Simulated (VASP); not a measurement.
# Relaxed cell of TaC (Tantalcarbide): a test of cutoff and mesh, part 2 of 2

Aim: test the relaxed volume of TaC (Tantalcarbide) against cutoff and mesh. The starting structure is a measured crystal structure from the Crystallography Open Database.

VASP 6.6.1.

Results so far: reference 10.96 Å³ an atom; a cutoff of 400 eV 10.93 Å³ an atom; a 6×6×6 mesh 10.96 Å³ an atom.

## Step 5: Relaxation with a cutoff of 680 eV

Level of this step: PBEsol; plane waves and PAW (Ta_pv, C) (VASP).

Against step 2 the input has ENCUT = 680.

The input, INCAR:

```
SYSTEM = TaC
PREC = Accurate
ENCUT = 680
EDIFF = 1E-06
NELM = 100
ISMEAR = 1
SIGMA = 0.1
LREAL = .FALSE.
ALGO = Normal
GGA = PS
NBANDS = 13
LORBIT = 11
LWAVE = .FALSE.
LCHARG = .FALSE.
KPAR = 2
IBRION = 2
NSW = 50
ISIF = 3
EDIFFG = -0.01
```

The input, POSCAR:

```
TaC
1.0
    0.0000000000      2.2270000000      2.2270000000
    2.2270000000      0.0000000000      2.2270000000
    2.2270000000      2.2270000000      0.0000000000
Ta C
1 1
Direct
    0.0000000000      0.0000000000      0.0000000000
    0.5000000000      0.5000000000      0.5000000000
```

The input, KPOINTS:

```
Automatic mesh
0
Gamma
10 10 10
0 0 0
```

Potentials, in the order of the species: Ta_pv and C (PBE family, release 64).

Started as:

```console
$ mpirun -np 2 vasp_std
```

What it wrote:

```text
[... set-up lines as in an earlier step ...]
 entering main loop
       N       E                     dE             d eps       ncg     rms          rms(c)
DAV:   1     0.935427559707E+02    0.93543E+02   -0.94123E+03  1222   0.140E+03
DAV:   2    -0.233693242247E+02   -0.11691E+03   -0.11215E+03  1502   0.337E+02
DAV:   3    -0.267500279077E+02   -0.33807E+01   -0.33498E+01  1490   0.492E+01
DAV:   4    -0.267747917426E+02   -0.24764E-01   -0.24760E-01  1350   0.464E+00
[...]
DAV:  10    -0.235345406060E+02    0.52245E-04   -0.69521E-04  1547   0.320E-01    0.329E-02
DAV:  11    -0.235345181270E+02    0.22479E-04   -0.46049E-05  1457   0.694E-02    0.857E-03
DAV:  12    -0.235345179547E+02    0.17227E-06   -0.59789E-06  1357   0.213E-02
   1 F= -.23534518E+02 E0= -.23534622E+02  d E =-.235345E+02
[...]
N       E                     dE             d eps       ncg     rms          rms(c)
DAV:   1    -0.235699727070E+02   -0.35455E-01   -0.13917E+00  1222   0.149E+01    0.248E+00
[...]
DAV:   4    -0.235273422944E+02    0.38241E-03   -0.11263E-03  1527   0.377E-01    0.121E-01
DAV:   5    -0.235273791138E+02   -0.36819E-04   -0.81822E-05  1627   0.846E-02    0.115E-02
DAV:   6    -0.235273789021E+02    0.21163E-06   -0.36009E-06  1362   0.170E-02
   2 F= -.23527379E+02 E0= -.23527460E+02  d E =0.713905E-02
 trial-energy change:    0.007139  1 .order    0.007261   -0.009819    0.024341
 step:   0.2919(harm=  0.2874)  dis= 0.00000  next Energy=   -23.535954 (dE=-0.144E-02)
[...]
N       E                     dE             d eps       ncg     rms          rms(c)
DAV:   1    -0.235574979146E+02   -0.30119E-01   -0.70983E-01  1222   0.108E+01    0.175E+00
DAV:   2    -0.235404808638E+02    0.17017E-01   -0.22372E-02  1442   0.183E+00    0.614E-01
DAV:   3    -0.235362029471E+02    0.42779E-02   -0.75993E-03  1387   0.865E-01    0.104E-01
DAV:   4    -0.235359600249E+02    0.24292E-03   -0.67334E-04  1477   0.296E-01    0.829E-02
DAV:   5    -0.235359693454E+02   -0.93205E-05   -0.45646E-05  1630   0.629E-02    0.937E-03
DAV:   6    -0.235359687879E+02    0.55750E-06   -0.23358E-06  1294   0.129E-02
   3 F= -.23535969E+02 E0= -.23536066E+02  d E =-.145083E-02
[...]
reached required accuracy - stopping structural energy minimisation
```

Wall time 25 s (2 MPI ranks of AMD EPYC 7R43, shared host); peak memory 0.29 GiB.

From OUTCAR (step 5):

```text
  Total       -0.0001521     -0.0001521     -0.0001521     -0.0000000      0.0000000     -0.0000000
  in kB       -0.0111163     -0.0111163     -0.0111163     -0.0000000      0.0000000     -0.0000000
  external PRESSURE =      -0.0111163 kB  Pullay stress =       0.0000000 kB

 POSITION                                       TOTAL-FORCE (eV/Angst)
 -----------------------------------------------------------------------------------
      0.00000      0.00000      0.00000        -0.000000      0.000000     -0.000000
      2.22122      2.22122      2.22122         0.000000     -0.000000      0.000000
 -----------------------------------------------------------------------------------
    total drift:                                0.000000      0.000000      0.000000

  FREE ENERGIE OF THE ION-ELECTRON SYSTEM (eV)
  ---------------------------------------------------
  free  energy   TOTEN  =       -23.5359687879 eV

  energy  without entropy=      -23.5362604226  energy(sigma->0) =      -23.53606600

[... 2 parts as in an earlier step ...]

[... 2 further parts left out ...]
[key lines of the parts left out:]
E-fermi :   8.2229
```

With a cutoff of 680 eV the cell ends at 10.959 Å³ an atom, -0.03 % from the reference.

## Step 6: Relaxation with a 14×14×14 mesh

Against step 2 the input has a 14×14×14 mesh.

Changes to INCAR since step 5:

```diff
@@ -2,3 +2,3 @@
 PREC = Accurate
-ENCUT = 680
+ENCUT = 520
 EDIFF = 1E-06
```

POSCAR is that of step 5.

The input, KPOINTS:

```
Automatic mesh
0
Gamma
14 14 14
0 0 0
```

Started as:

```console
$ mpirun -np 2 vasp_std
```

What it wrote:

```text
[... set-up lines as in an earlier step ...]
 entering main loop
       N       E                     dE             d eps       ncg     rms          rms(c)
DAV:   1     0.779527837635E+02    0.77953E+02   -0.79611E+03  2704   0.113E+03
DAV:   2    -0.240754610458E+02   -0.10203E+03   -0.97286E+02  3284   0.297E+02
DAV:   3    -0.267500921224E+02   -0.26746E+01   -0.26449E+01  3289   0.435E+01
DAV:   4    -0.267689976221E+02   -0.18905E-01   -0.18872E-01  2994   0.394E+00
[...]
DAV:  11    -0.235162581534E+02    0.47170E-04   -0.82393E-05  3159   0.879E-02    0.104E-02
DAV:  12    -0.235162580904E+02    0.63003E-07   -0.10979E-05  3264   0.282E-02    0.391E-03
DAV:  13    -0.235162576304E+02    0.45996E-06   -0.27143E-07  1492   0.520E-03
   1 F= -.23516258E+02 E0= -.23516160E+02  d E =-.235163E+02
[...]
N       E                     dE             d eps       ncg     rms          rms(c)
DAV:   1    -0.235457489235E+02   -0.29491E-01   -0.11446E+00  2714   0.135E+01    0.223E+00
[...]
DAV:   4    -0.235104110617E+02    0.43678E-03   -0.12051E-03  3309   0.399E-01    0.113E-01
DAV:   5    -0.235104464423E+02   -0.35381E-04   -0.79663E-05  3599   0.826E-02    0.131E-02
DAV:   6    -0.235104454596E+02    0.98268E-06   -0.40436E-06  3094   0.171E-02
   2 F= -.23510445E+02 E0= -.23510375E+02  d E =0.581217E-02
 trial-energy change:    0.005812  1 .order    0.005892   -0.008073    0.019858
 step:   0.2926(harm=  0.2890)  dis= 0.00000  next Energy=   -23.517441 (dE=-0.118E-02)
[...]
N       E                     dE             d eps       ncg     rms          rms(c)
DAV:   1    -0.235352350055E+02   -0.24789E-01   -0.58248E-01  2724   0.973E+00    0.158E+00
DAV:   2    -0.235211483128E+02    0.14087E-01   -0.18826E-02  3224   0.166E+00    0.547E-01
DAV:   3    -0.235176899568E+02    0.34584E-02   -0.59947E-03  3139   0.746E-01    0.108E-01
DAV:   4    -0.235174455481E+02    0.24441E-03   -0.65674E-04  3279   0.294E-01    0.763E-02
DAV:   5    -0.235174533144E+02   -0.77663E-05   -0.41680E-05  3610   0.594E-02    0.957E-03
DAV:   6    -0.235174528053E+02    0.50915E-06   -0.21866E-06  2792   0.122E-02
   3 F= -.23517453E+02 E0= -.23517362E+02  d E =-.119517E-02
[...]
reached required accuracy - stopping structural energy minimisation
```

Elapsed: 32 s, on 2 MPI ranks; peak memory 0.25 GiB; 61 s of CPU time.

From OUTCAR (step 6):

```text
  Total        0.0002454      0.0002454      0.0002454     -0.0000000      0.0000000      0.0000000
  in kB        0.0179256      0.0179256      0.0179256     -0.0000000      0.0000000      0.0000000
  external PRESSURE =       0.0179256 kB  Pullay stress =       0.0000000 kB

 POSITION                                       TOTAL-FORCE (eV/Angst)
 -----------------------------------------------------------------------------------
      0.00000      0.00000      0.00000         0.000000      0.000000      0.000000
      2.22175      2.22175      2.22175        -0.000000     -0.000000      0.000000
 -----------------------------------------------------------------------------------
    total drift:                                0.000000     -0.000000     -0.000000

  FREE ENERGIE OF THE ION-ELECTRON SYSTEM (eV)
  ---------------------------------------------------
  free  energy   TOTEN  =       -23.5174528053 eV

  energy  without entropy=      -23.5171817692  energy(sigma->0) =      -23.51736246

[... 1 part as in an earlier step ...]

[... 3 further parts left out ...]
[key lines of the parts left out:]
E-fermi :   8.4126
```

With a 14×14×14 mesh the cell ends at 10.967 Å³ an atom, +0.04 % from the reference.

## Step 7: The runs compared

```
               run  volume (Å³/atom)  change (%)  pressure left (GPa)  core minutes
         reference            10.963           -                  0.0         0.473
a cutoff of 400 eV            10.931       -0.29                -0.02         0.493
      a 6×6×6 mesh            10.958       -0.05                  0.0         0.253
a cutoff of 680 eV            10.959       -0.03                  0.0         0.833
   a 14×14×14 mesh            10.967        0.04                  0.0          1.07
```

Core minutes are wall time times ranks, summed over the relaxations behind a row (those for a bulk modulus apart), on shared hosts.

## Step 8: What came out

| Item | Value |
| --- | --- |
| volume of the reference | 10.96 Å³/atom |
| volume against the reference, a cutoff of 400 eV | -0.29 % |
| volume against the reference, a 6×6×6 mesh | -0.05 % |
| volume against the reference, a cutoff of 680 eV | -0.03 % |
| volume against the reference, a 14×14×14 mesh | +0.04 % |

What this shows: The volume moves most with a cutoff of 400 eV: -0.29 % against the reference (520 eV, 10×10×10 mesh). On finer settings it changes by -0.03 % with a cutoff of 680 eV and +0.04 % with a 14×14×14 mesh. A cell that shrinks at the lower cutoff is the usual mark of Pulay stress, the error that a plane-wave basis makes when it is kept while the volume changes. Further runs on this material are not shown.

[Lines on the potential files, build, host, timing and source positions are cut from VASP's logs without a mark.]

[Logs are printed without paths, hosts, clocks, repeated set-up lines and the standing remarks that a program may print on its own settings, such as how far it seeks lower states.]

[Hosts, paths, dates, database ids (printed as entryN), source tags and the programs' standing remarks are cut or masked in the printed files.]
